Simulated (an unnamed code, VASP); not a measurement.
# Zn (Zinc) in two plane-wave programs

Aim: how closely do two programs agree when they are given the same cell, functional and k mesh? The cell is taken from a series of runs on this material, whose earlier steps may have relaxed, scaled, displaced or heated it; both programs get it as it stands.

Method: plane waves, with VASP 6.6.1 beside it; PBE, in the unnamed code.

## 1. The starting structure

It takes space group P6_3/mmc (No. 194, hexagonal). Conventional cell: a = 2.620 Å, b = 2.620 Å, c = 5.204 Å, α = 90.00°, β = 90.00°, γ = 120.00°. Nearest to Zn lie 6 Zn at 2.62 Å.

## 2. VASP: zone-centre phonons, PBE

Second derivatives magnify differences that forces hide, and they need a tight electronic threshold.

Lines of VASP's logs that name or quote its potential files are left out.

File INCAR:

```
SYSTEM = Zn
PREC = Accurate
ENCUT = 500
EDIFF = 1E-08
NELM = 120
ISMEAR = -1
SIGMA = 0.1
LREAL = .FALSE.
ALGO = Normal
GGA = PE
NBANDS = 18
LORBIT = 11
LWAVE = .FALSE.
LCHARG = .FALSE.
ISIF = 2
IBRION = 8
LASPH = .TRUE.
GGA_COMPAT = .FALSE.
```

File POSCAR:

```
Zn
1.0
    2.6204719222      0.0000000000      0.0000000000
   -1.3102359611      2.2693952545      0.0000000000
    0.0000000000      0.0000000000      5.2037330355
Zn
2
Direct
    0.3333333334      0.6666666668      0.2500000000
    0.6666666668      0.3333333334      0.7500000000
```

File KPOINTS:

```
Automatic mesh
0
Gamma
10 10 4
0 0 0
```

PAW data sets: Zn (PBE family, release 64).

The run is started by

```
$ mpirun -np 1 vasp_std
```

Numbers of over 12 decimals in the logs are rounded to 6 here.

Log:

```text
[banner, memory and clock lines left out]
running    1 mpi-ranks, on    1 nodes
 distrk:  each k-point on    1 cores,    1 groups
 distr:  one band on    1 cores,    1 groups

 POSCAR found type information on POSCAR Zn
 POSCAR found :  1 types and       2 ions
 LDA part: xc-table for (Slater+PW92), standard interpolation
 POSCAR, INCAR and KPOINTS ok, starting setup
 FFT: planning ... GRIDC
 FFT: planning ... GRID_SOFT
 FFT: planning ... GRID
 WAVECAR not read
 entering main loop
       N       E                     dE             d eps       ncg     rms          rms(c)
DAV:   1     0.107483452749E+03    0.10748E+03   -0.12434E+04  1576   0.205E+03
DAV:   2     0.186537754229E+01   -0.10562E+03   -0.10296E+03  1520   0.297E+02
DAV:   3    -0.240178248750E+01   -0.42672E+01   -0.42534E+01  1738   0.676E+01
DAV:   4    -0.242451386509E+01   -0.22731E-01   -0.22725E-01  1706   0.497E+00
DAV:   5    -0.242454561259E+01   -0.31747E-04   -0.31747E-04  1658   0.166E-01    0.394E+00
DAV:   6    -0.222846693135E+01    0.19608E+00   -0.85364E-01  1642   0.195E+01    0.292E+00
DAV:   7    -0.221942858449E+01    0.90383E-02   -0.28064E-02  1898   0.288E+00    0.151E+00
DAV:   8    -0.221499793934E+01    0.44306E-02   -0.22450E-03  1964   0.729E-01    0.500E-02
DAV:   9    -0.221501846558E+01   -0.20526E-04   -0.31483E-04  1968   0.232E-01    0.342E-02
DAV:  10    -0.221502187223E+01   -0.34066E-05   -0.28462E-05  1580   0.677E-02    0.295E-03
DAV:  11    -0.221502175488E+01    0.11734E-06   -0.15763E-07  1722   0.356E-03    0.206E-03
DAV:  12    -0.221502141887E+01    0.33601E-06   -0.48671E-08  1950   0.419E-03    0.213E-04
DAV:  13    -0.221502140805E+01    0.10826E-07   -0.24023E-09   912   0.509E-04    0.591E-05
DAV:  14    -0.221502141042E+01   -0.23733E-08   -0.37492E-10   840   0.223E-04
   1 F= -.22150214E+01 E0= -.22069503E+01  d E =-.161422E-01
 Linear response reoptimize wavefunctions to high precision
DAV:   1    -0.221502141332E+01   -0.28977E-08   -0.70743E-11   858   0.164E-04
DAV:   2    -0.221502141333E+01   -0.10914E-10   -0.10028E-11   824   0.298E-05
 Linear response DOF=           2
 Linear response progress:
  Degree of freedom:   1/  2
       N       E                     dE             d eps       ncg     rms          rms(c)
RMM:   1    -0.200242798394E+00   -0.20024E+00   -0.10336E-02  7675   0.173E+00
RMM:   2    -0.200189084584E+00    0.53714E-04   -0.57654E-04  8666   0.223E-01    0.502E-02
RMM:   3    -0.199719442500E+00    0.46964E-03   -0.30672E-05  9884   0.427E-02    0.288E-02
RMM:   4    -0.199189344067E+00    0.53010E-03   -0.30903E-05  9668   0.434E-02    0.237E-03
RMM:   5    -0.199188179573E+00    0.11645E-05   -0.34076E-07 10198   0.377E-03    0.975E-04
RMM:   6    -0.199178694899E+00    0.94847E-05   -0.33710E-08 10097   0.138E-03    0.917E-05
RMM:   7    -0.199178970875E+00   -0.27598E-06   -0.23384E-09 10241   0.258E-04    0.359E-05
RMM:   8    -0.199178300977E+00    0.66990E-06   -0.46047E-10 10273   0.108E-04    0.478E-06
RMM:   9    -0.199178245798E+00    0.55180E-07    0.68510E-10 10100   0.492E-05    0.139E-06
RMM:  10    -0.199178267255E+00   -0.21457E-07   -0.40683E-09  8112   0.343E-05    0.307E-07
RMM:  11    -0.199178272593E+00   -0.53386E-08    0.25565E-10  6088   0.317E-05    0.151E-07
 first order change of Fermi-energy  -0.17914E-04
 force on displaced ion       1 direction 1 :  -0.463   0.000   0.000
 Linear response progress:
  Degree of freedom:   2/  2
       N       E                     dE             d eps       ncg     rms          rms(c)
RMM:   1    -0.224395260124E+00   -0.22440E+00   -0.14831E-02  2523   0.193E+00
RMM:   2    -0.222478595920E+00    0.19167E-02   -0.15598E-03  2587   0.395E-01    0.419E-02
RMM:   3    -0.222356231411E+00    0.12236E-03    0.15859E-04  3134   0.645E-02    0.240E-02
RMM:   4    -0.222274420003E+00    0.81811E-04   -0.35393E-05  3161   0.230E-02    0.718E-03
RMM:   5    -0.222224159858E+00    0.50260E-04   -0.12745E-05  3202   0.916E-03    0.114E-03
RMM:   6    -0.222218088346E+00    0.60715E-05   -0.30341E-06  3215   0.173E-03    0.303E-04
RMM:   7    -0.222217664691E+00    0.42365E-06    0.62975E-07  3121   0.551E-04    0.910E-05
RMM:   8    -0.222216960309E+00    0.70438E-06   -0.11071E-08  3178   0.193E-04    0.296E-05
RMM:   9    -0.222216456879E+00    0.50343E-06   -0.86850E-09  3089   0.871E-05    0.310E-06
RMM:  10    -0.222216454704E+00    0.21749E-08   -0.22237E-08  3022   0.356E-05    0.184E-06
 first order change of Fermi-energy   0.95861E-05
 force on displaced ion       1 direction 3 :  -0.000   0.000  -1.071
 Linear response finished
```

Parts of OUTCAR (step 2):

```text
ion  position               nearest neighbor table
   1  0.333  0.667  0.250-   2 3.01   2 3.01   2 3.01   2 3.01   2 3.01   2 3.01
   2  0.667  0.333  0.750-   1 3.01   1 3.01   1 3.01   1 3.01   1 3.01   1 3.01

  LATTYP: Found a hexagonal cell.
 ALAT       =     2.6204719222
 C/A-ratio  =     1.9857999589

 Subroutine GETGRP returns: Found 24 space group operations
 (whereof 12 operations were pure point group operations)

The static configuration has the point symmetry D_3d.
 The point group associated with its full space group is D_6h.

 Found     42 irreducible k-points:

   k-points           NKPTS =     42   k-points in BZ     NKDIM =     42   number of bands    NBANDS=     18

   dimension x,y,z NGX =    20 NGY =   20 NGZ =   40
   dimension x,y,z NGXF=    40 NGYF=   40 NGZF=   80

   ENCUT  =  500.0 eV  36.75 Ry    6.06 a.u.   4.78  4.78  9.49*2*pi/ulx,y,z

   NELECT =      24.0000    total number of electrons

 k-points in reciprocal lattice and weights: Automatic mesh
   0.00000000  0.00000000  0.00000000       0.003
   0.10000000  0.00000000  0.00000000       0.015
   0.20000000  0.00000000  0.00000000       0.015
   0.30000000  0.00000000  0.00000000       0.015
   0.40000000  0.00000000  0.00000000       0.015
   0.50000000  0.00000000  0.00000000       0.007
   0.10000000  0.10000000  0.00000000       0.015
   0.20000000  0.10000000  0.00000000       0.030
   0.30000000  0.10000000  0.00000000       0.030
[...]
0.40000000  0.20000000  0.50000000       0.015
   0.30000000  0.30000000  0.50000000       0.015

 average (electrostatic) potential at core
       1 -37.0347       2 -37.0347

  Total        0.3851199      0.3851199     -0.5642110      0.0000000      0.0000000      0.0000000
  in kB       19.9389293     19.9389293    -29.2110726      0.0000000      0.0000000      0.0000000
  external PRESSURE =       3.5555953 kB  Pullay stress =       0.0000000 kB

  energy-cutoff  :      500.00
  volume of cell :       30.95
      direct lattice vectors                 reciprocal lattice vectors
     2.620471922  0.000000000  0.000000000     0.381610652  0.220323013  0.000000000
    -1.310235961  2.269395255  0.000000000     0.000000000  0.440646026  0.000000000
     0.000000000  0.000000000  5.203733035     0.000000000  0.000000000  0.192169735

 POSITION                                       TOTAL-FORCE (eV/Angst)
 -----------------------------------------------------------------------------------
      0.00000      1.51293      1.30093        -0.000000      0.000000      0.000000
      1.31024      0.75647      3.90280         0.000000     -0.000000      0.000000
 -----------------------------------------------------------------------------------
    total drift:                               -0.000000     -0.000000     -0.000000

 Eigenvectors and eigenvalues of the dynamical matrix
 ----------------------------------------------------

   1 f  =    2.829997 THz    17.781393 2PiTHz   94.398524 cm-1    11.703920 meV
             X         Y         Z           dx          dy          dz
      0.000000  1.512930  1.300933     0.000000    0.000000   -0.707107
      1.310236  0.756465  3.902800    -0.000000    0.000000    0.707107

   2 f  =    1.861044 THz    11.693286 2PiTHz   62.077752 cm-1     7.696657 meV
             X         Y         Z           dx          dy          dz
      0.000000  1.512930  1.300933    -0.707107   -0.000001   -0.000000
      1.310236  0.756465  3.902800     0.707107    0.000001    0.000000

   3 f  =    1.861044 THz    11.693286 2PiTHz   62.077752 cm-1     7.696657 meV
             X         Y         Z           dx          dy          dz
      0.000000  1.512930  1.300933     0.000001   -0.707107   -0.000000
      1.310236  0.756465  3.902800    -0.000001    0.707107    0.000000

   4 f  =    0.000000 THz     0.000000 2PiTHz    0.000000 cm-1     0.000000 meV
             X         Y         Z           dx          dy          dz
      0.000000  1.512930  1.300933    -0.000000   -0.000000    0.707107
      1.310236  0.756465  3.902800     0.000000    0.000000    0.707107

   5 f/i=    0.000000 THz     0.000000 2PiTHz    0.000000 cm-1     0.000000 meV
             X         Y         Z           dx          dy          dz
      0.000000  1.512930  1.300933     0.295713   -0.642304   -0.000000
      1.310236  0.756465  3.902800     0.295713   -0.642304    0.000000

   6 f/i=    0.000000 THz     0.000000 2PiTHz    0.000001 cm-1     0.000000 meV
             X         Y         Z           dx          dy          dz
      0.000000  1.512930  1.300933    -0.642304   -0.295713   -0.000000
      1.310236  0.756465  3.902800    -0.642304   -0.295713    0.000000

 ELASTIC MODULI CONTR FROM IONIC RELAXATION (kBar)
 Direction    XX          YY          ZZ          XY          YZ          ZX
 --------------------------------------------------------------------------------
 XX          -0.0127      0.0127      0.0000     -0.0000      0.0000      0.0000
 YY           0.0127     -0.0127     -0.0000      0.0000      0.0000      0.0000
 ZZ           0.0000     -0.0000     -0.0000      0.0000      0.0000      0.0000
 XY          -0.0000      0.0000      0.0000     -0.0127      0.0000      0.0000
 YZ           0.0000      0.0000      0.0000      0.0000      0.0000      0.0000
 ZX           0.0000      0.0000      0.0000      0.0000      0.0000      0.0000
 --------------------------------------------------------------------------------
```

The k-mesh is coarse for a metal.

## 3. The unnamed code: zone-centre phonons, PBE

Unnamed-code runs on norm-conserving files, of PseudoDojo where its log says so.

The same cell, functional, mesh and smearing now go to the unnamed code.

File input.yaml:

```yaml
crystal:
  lattice:
    - [2.6204719222, 0.0, 0.0]
    - [-1.3102359611, 2.2693952545, 0.0]
    - [0.0, 0.0, 5.2037330355]
  atoms:
    - { symbol: Zn, position: [0.3333333333, 0.6666666667, 0.25] }
    - { symbol: Zn, position: [0.6666666667, 0.3333333333, 0.75] }
kpoints:
  mp_grid: { grid: [10, 10, 4] }
hamiltonian:
  xc: pbe
  pseudopotentials: { kind: nc, accuracy: standard }
scf:
  occupations: { method: fermi_dirac, width: 0.1 }
  n_extra_bands: 14
output:
  eigenvalues: true
basis:
  ecutwfc: 1142.878
phonons:
  method: dfpt
  qmesh: [2, 2, 1]
  temperatures: { t_max: 1000, t_step: 50 }
  qpath:
    path:
      - [[0.0, 0.0, 0.0], [0.5, 0.0, 0.0], [0.33333333, 0.33333333, 0.0], [0.0, 0.0, 0.0], [0.0, 0.0, 0.5], [0.5, 0.0, 0.5], [0.33333333, 0.33333333, 0.5], [0.0, 0.0, 0.5]]
      - [[0.5, 0.0, 0.5], [0.5, 0.0, 0.0]]
      - [[0.33333333, 0.33333333, 0.5], [0.33333333, 0.33333333, 0.0]]
    npoints: 10
  electron_phonon_deformation_potentials: { window_half_width: 2.5 }
```

The run is started by

```
$ dft run input.yaml --threads 4 --pin off --max-ram 8192MiB --backend cpu --events-out ev --progress --plain --runs-dir out
```

Log:

```text
Warning: basis.ecutwfc = 1142.878 eV is below the records' recommended 1142.878222 eV, and the density's cutoff is lower with it unless basis.ecutrho_ratio is high enough to keep the records' density cutoff: compare with a run at a higher cutoff
scf.n_extra_bands = 14 over 20 filled bands (N_el = 40.0): the run solves 34 bands
Engine: dft, aarch64-unknown-linux-gnu
Pseudopotentials: kind: nc
Pseudopotential: Zn, nc, valence charge 20, recommended cutoff 1142.878222 eV (normal), Zn.nc.paw (PseudoDojo's, or run here from an input of PseudoDojo's; its table is named by hamiltonian.pseudopotentials.accuracy)
Functional definition: PBE
  parameter kappa = 0.804
  parameter beta = 0.066725
  exchange = pbe_x(kappa = kappa, mu = beta*pi^2/3)
  correlation = pbe_c(beta = beta)
Crystal: 2 atoms, lattice volume = 30.946 Å³
Basis set: ecut = 1142.878 eV, 2687 PW (Γ), exchange–correlation on 60×60×120 points (8 copies of the dense FFT grid, shifted against one another)
Bands: 34, of which v1, the nominal top of the filled ones, is band 20 counted from 1 (19 counted from 0)
Symmetry: 24 space group operations
k-points: 42 of 400
Non-local potential: Zn, projectors of the file, l = 0: 2, l = 1: 2, l = 2: 2
Initial density: superposition of atomic densities (chi_scale 0.1, normalization cell)
Initial wavefunctions: pseudopotential atomic-orbital guess
Functional: x = pbe(κ = 0.804, μ = 0.219515), c = pbe(β = 0.066725)
SCF iter   1: F=—  HF=-11376.870062 eV  |F-HF|=—  |Δ(HF+E_count)|=         —  Δρ=4.95e-2  dr2=6.92e-1  ethr=3.10e-3  ⟨swp⟩=5.3  Hψ=5935  notcnv=0  defer=140
preconditioner: auto → Kerker (q_TF=auto, 2.848 Å⁻¹)  [metal: Δε(μ)=0.173 eV  Ē_g=22.102 eV  σ=0.100 eV  W_gap=0.37  n_scr=10 (ndim 8)  ℏωp=32.7 eV  f_vac=0.000  D(μ)=0.46/eV (n_scr^D=2)]
SCF iter   2: F=—  HF=-11376.691973 eV  |F-HF|=—  |Δ(HF+E_count)|=   1.78e-1  Δρ=2.35e-2  dr2=1.37e-1  ethr=1.73e-3  ⟨swp⟩=2.0  Hψ=2057  notcnv=0  defer=278
SCF iter   3: F=—  HF=-11376.666130 eV  |F-HF|=—  |Δ(HF+E_count)|=   2.58e-2  Δρ=9.35e-3  dr2=1.70e-2  ethr=3.42e-4  ⟨swp⟩=1.8  Hψ=1491  notcnv=0  defer=279
SCF iter   4: F=—  HF=-11376.665960 eV  |F-HF|=—  |Δ(HF+E_count)|=   1.70e-4  Δρ=1.36e-3  dr2=1.88e-4  ethr=4.24e-5  ⟨swp⟩=1.1  Hψ=1746  notcnv=0  defer=279
SCF iter   5: F=—  HF=-11376.666108 eV  |F-HF|=—  |Δ(HF+E_count)|=   1.48e-4  Δρ=2.96e-4  dr2=1.32e-5  ethr=4.69e-7  ⟨swp⟩=2.1  Hψ=1661  notcnv=0  defer=279
SCF iter   6: F=—  HF=-11376.666119 eV  |F-HF|=—  |Δ(HF+E_count)|=   1.11e-5  Δρ=8.96e-5  dr2=1.12e-6  ethr=3.30e-8  ⟨swp⟩=2.5  Hψ=1829  notcnv=0  defer=279
SCF iter   7: F=—  HF=-11376.666123 eV  |F-HF|=—  |Δ(HF+E_count)|=   3.21e-6  Δρ=1.16e-5  dr2=3.27e-8  ethr=2.79e-9  ⟨swp⟩=2.3  Hψ=1804  notcnv=0  defer=279
SCF iter   8: F=—  HF=-11376.666123 eV  |F-HF|=—  |Δ(HF+E_count)|=   7.35e-9  Δρ=2.03e-6  dr2=9.34e-10  ethr=8.18e-11  ⟨swp⟩=2.1  Hψ=1416  notcnv=0  defer=279
SCF iter   9: F=—  HF=-11376.666123 eV  |F-HF|=—  |Δ(HF+E_count)|=  1.11e-10  Δρ=4.28e-7  dr2=3.52e-11  ethr=2.33e-12  ⟨swp⟩=2.3  Hψ=1476  notcnv=0  defer=279
SCF iter  10: F=-11376.666123 eV  HF=-11376.666123 eV  |F-HF|=1.82e-12  |Δ(HF+E_count)|=  1.64e-11  Δρ=1.09e-7  dr2=1.70e-12  ethr=1.00e-12  ⟨swp⟩=11.6  Hψ=7814  notcnv=0
SCF 1 converged in 10 iterations: F = -11376.666123 eV  dr2 = 1.70e-12
NSCF: frozen V_eff on 42 k-points
WARN: eigensolver did not converge (k=10): 1 band(s) unlocked after 20 sweeps at ethr=2.93e-12 eV (storage-precision floor; scheduled 1.00e-12 eV) (lowest unlocked band 33, counted from 0; max residual 5.32e-5 eV among the unlocked bands, 5.32e-5 eV over every band; other slots of this pass that fall short are told together in one closing line; warning suppressed until the next SCF loop or pass starts)
NSCF: frozen V_eff on 42 k-points
DFPT response loops at q = (0, 0, 0) (fractional): preconditioner auto → Kerker (q_TF=auto, 2.848 Å⁻¹) (partly filled bands, converged f_vac=0.000); β = 1.00, the filter's whole step (`scf.mixing.beta` (0.50) is not read by the response loops under this deck's `scf.mixing.preconditioner`; to damp them name `kerker` or `kerker_dos`, under which they read `scf.mixing.beta`, and type it under 1.00, their step now; both keys bind the ground state too); Anderson in place of MSR1; while a model of the screening serves, it and β = 1 on shorter waves in the place of filter and β
NSCF: frozen V_eff on 186 k-points
DFPT response loops at q = (0, -0.5, 0) (fractional): mixed as the last ones told, above
SCF converged after 10 iterations
Free energy (F): -11376.666123 eV
Harris-Foulkes:  -11376.666123 eV  (|F-HF|=1.82e-12)
Internal energy: -11376.650031 eV  (E = F + TS)
E sigma→0 (E₀):  -11376.658077 eV
Entropy (-TS):   -0.016091 eV (-8.046 meV/atom)
Fermi energy:    14.386975 eV
--- Per-component energies (eV) ---
  E_band       = -1056.460832
  E_kinetic    = 5019.038561
  E_local      = -9769.545509  (includes V_loc(G=0)·N_el)
  E_nonlocal   = -2615.624828
  E_hartree    = 3843.432943
  E_xc         = -1221.987402
  E_vxc        = -1377.195056  (∫ρ·V_xc dr)
  E_ewald      = -6631.963796
  E_smearing   = -0.016091  (= −TS)
  E_closure    = -0.000000  (closes the sum)
  Σ components = -11376.666123   (vs F -11376.666123, Δ=0.00e0)
--- Band table (eV; the first three rows and the last of 42) ---
  k-point 0: bands = [... 16 lower, 7.4697, 7.6127, 7.6127, 10.8159, 10.8673, 25.9061, 29.7660, 33.1644, ... 10 higher]
  k-point 1: bands = [... 16 lower, 7.4947, 7.5953, 7.5953, 8.3954, 14.0732, 22.3653, 33.4896, 33.4896, ... 10 higher]
  k-point 2: bands = [... 16 lower, 7.5487, 7.5487, 7.5487, 7.5487, 17.9607, 17.9607, 34.2961, 34.2961, ... 10 higher]
  k-point 41: bands = [... 16 lower, 7.5846, 7.5846, 14.5155, 14.5155, 17.4937, 17.4937, 17.8949, 17.8949, ... 10 higher]
--- Phonons (Γ-DFPT): 2 representative perturbations + reference (Σ response iterations 9) ---
  ASR residual: 7.725e-4 → 0.000e0 eV/Å²; symmetrization residual: 4.155e-14 eV/Å²
  ASR residual per site (eV/Å²): 7.73e-4 7.73e-4
  Γ frequencies (cm⁻¹): 0.00 0.00 0.00 59.76 59.76 93.67
--- Phonons (arbitrary-q DFPT): 2 irreducible q on the 2×2×1 mesh ---
  q = [0.0000, 0.0000, 0.0000] (star 1, of the zone-centre solve; hermiticity 2.69e-14, symmetrization 3.26e-14): 0.00 0.00 0.00 59.76 59.76 93.67
  q = [0.0000, -0.5000, 0.0000] (star 3, 3 solved perturbations in 279 linear systems a pass and spin channel, the states on 93 of 400 k-point pairs; hermiticity 2.05e-12, symmetrization 8.07e-14): 42.28 53.80 122.56 122.85 216.68 225.66
  sum rule: each row above includes the acoustic sum rule's correction from the zone centre's row sums; it moved no ω² by more than (1.79 cm⁻¹)²
  mesh force constants: q→R imaginary residual 1.88e-18; ASR residual 7.725e-4 → 0.000e0 eV/Å²; symmetrization residual 3.553e-15 eV/Å²
  interpolated dispersion: 93 rows × 6 modes
  density of states and harmonic sums: on the 28×28×12 q-mesh, interpolated from the force constants of a 2×2×1 supercell (no non-analytic term)
  largest difference from the sums on the solved wave vectors: F 1.39e-1 eV, S 2.03e-4 and C_V 6.46e-5 eV/K
  zero-point energy: 0.043332 eV/cell   skipped modes (ω ≤ 0): 3   left out of the sums: 5.31e-5 of the cell's modes: C_V's classical limit lies that fraction below 3 k_B per atom; for a crystal, a wire or a layer, F and S can be off by more, and a phonons.interpolated_qmesh denser along its periods is the remedy for the sampling
Electron–phonon deformation potentials of 2 wavevectors written to <dir>
```

Run time: 51 s. Hardware: 4 threads of Arm Neoverse V1, shared host; peak memory 2.5 GiB.

Reading the cycles: dr2 is the Hartree energy of the density residual (eV), the measure of convergence; HF is the Harris–Foulkes estimate of the energy, which meets the free energy F at convergence.

## 4. Side by side

Known differences besides the potentials themselves: VASP's run holds the zone centre alone; the data sets hold 40 valence electrons in the unnamed code (on norm-conserving files, of PseudoDojo where its log says so) and 24 in VASP; the cutoff is 1142.88 eV in the unnamed code and 500 eV in VASP. Total energies have different zeros and are not compared.

Both answers:

```csv
quantity,unnamed code,VASP,difference
optical mode 1 to 2 (cm⁻¹),59.8,62.1,-3.73 %
optical mode 3 (cm⁻¹),93.7,94.4,-0.77 %
```

Modes are paired by rising frequency, not by their patterns, so a pair may set unlike modes beside each other; they are those without the splitting of longitudinal modes.

## 5. Outcome

| Property | Result |
| --- | --- |
| r.m.s. difference of the optical zone-centre modes, each program's sorted by frequency (zone-centre phonons, PBE) | 1.9 cm⁻¹ |
| difference in optical mode 1 to 2 (zone-centre phonons, PBE) | -3.7 % |

What this shows: The r.m.s. difference of the optical zone-centre modes, each program's sorted by frequency is 1.9 cm⁻¹ (zone-centre phonons, PBE). The data sets hold unlike numbers of valence electrons (40 in the unnamed code and 24 in VASP), so part of the differences may come from the potentials. Among the rows given in per cent, the largest difference of the zone-centre phonons, PBE pair is in optical mode 1 to 2, -3.7 %. How closely two codes agree says nothing of how well the functional describes the real material.

[Lines on the potential files, build, host, timing and source positions are cut from VASP's logs without a mark.]

[Logs are printed without paths, hosts, clocks, repeated set-up lines and the standing remarks that a program may print on its own settings, such as how far it seeks lower states.]

[Hosts, paths, dates, database ids (printed as entryN), source tags and the programs' standing remarks are cut or masked in the printed files.]

[VASP runs that did not converge can be left out without a line of their own.]
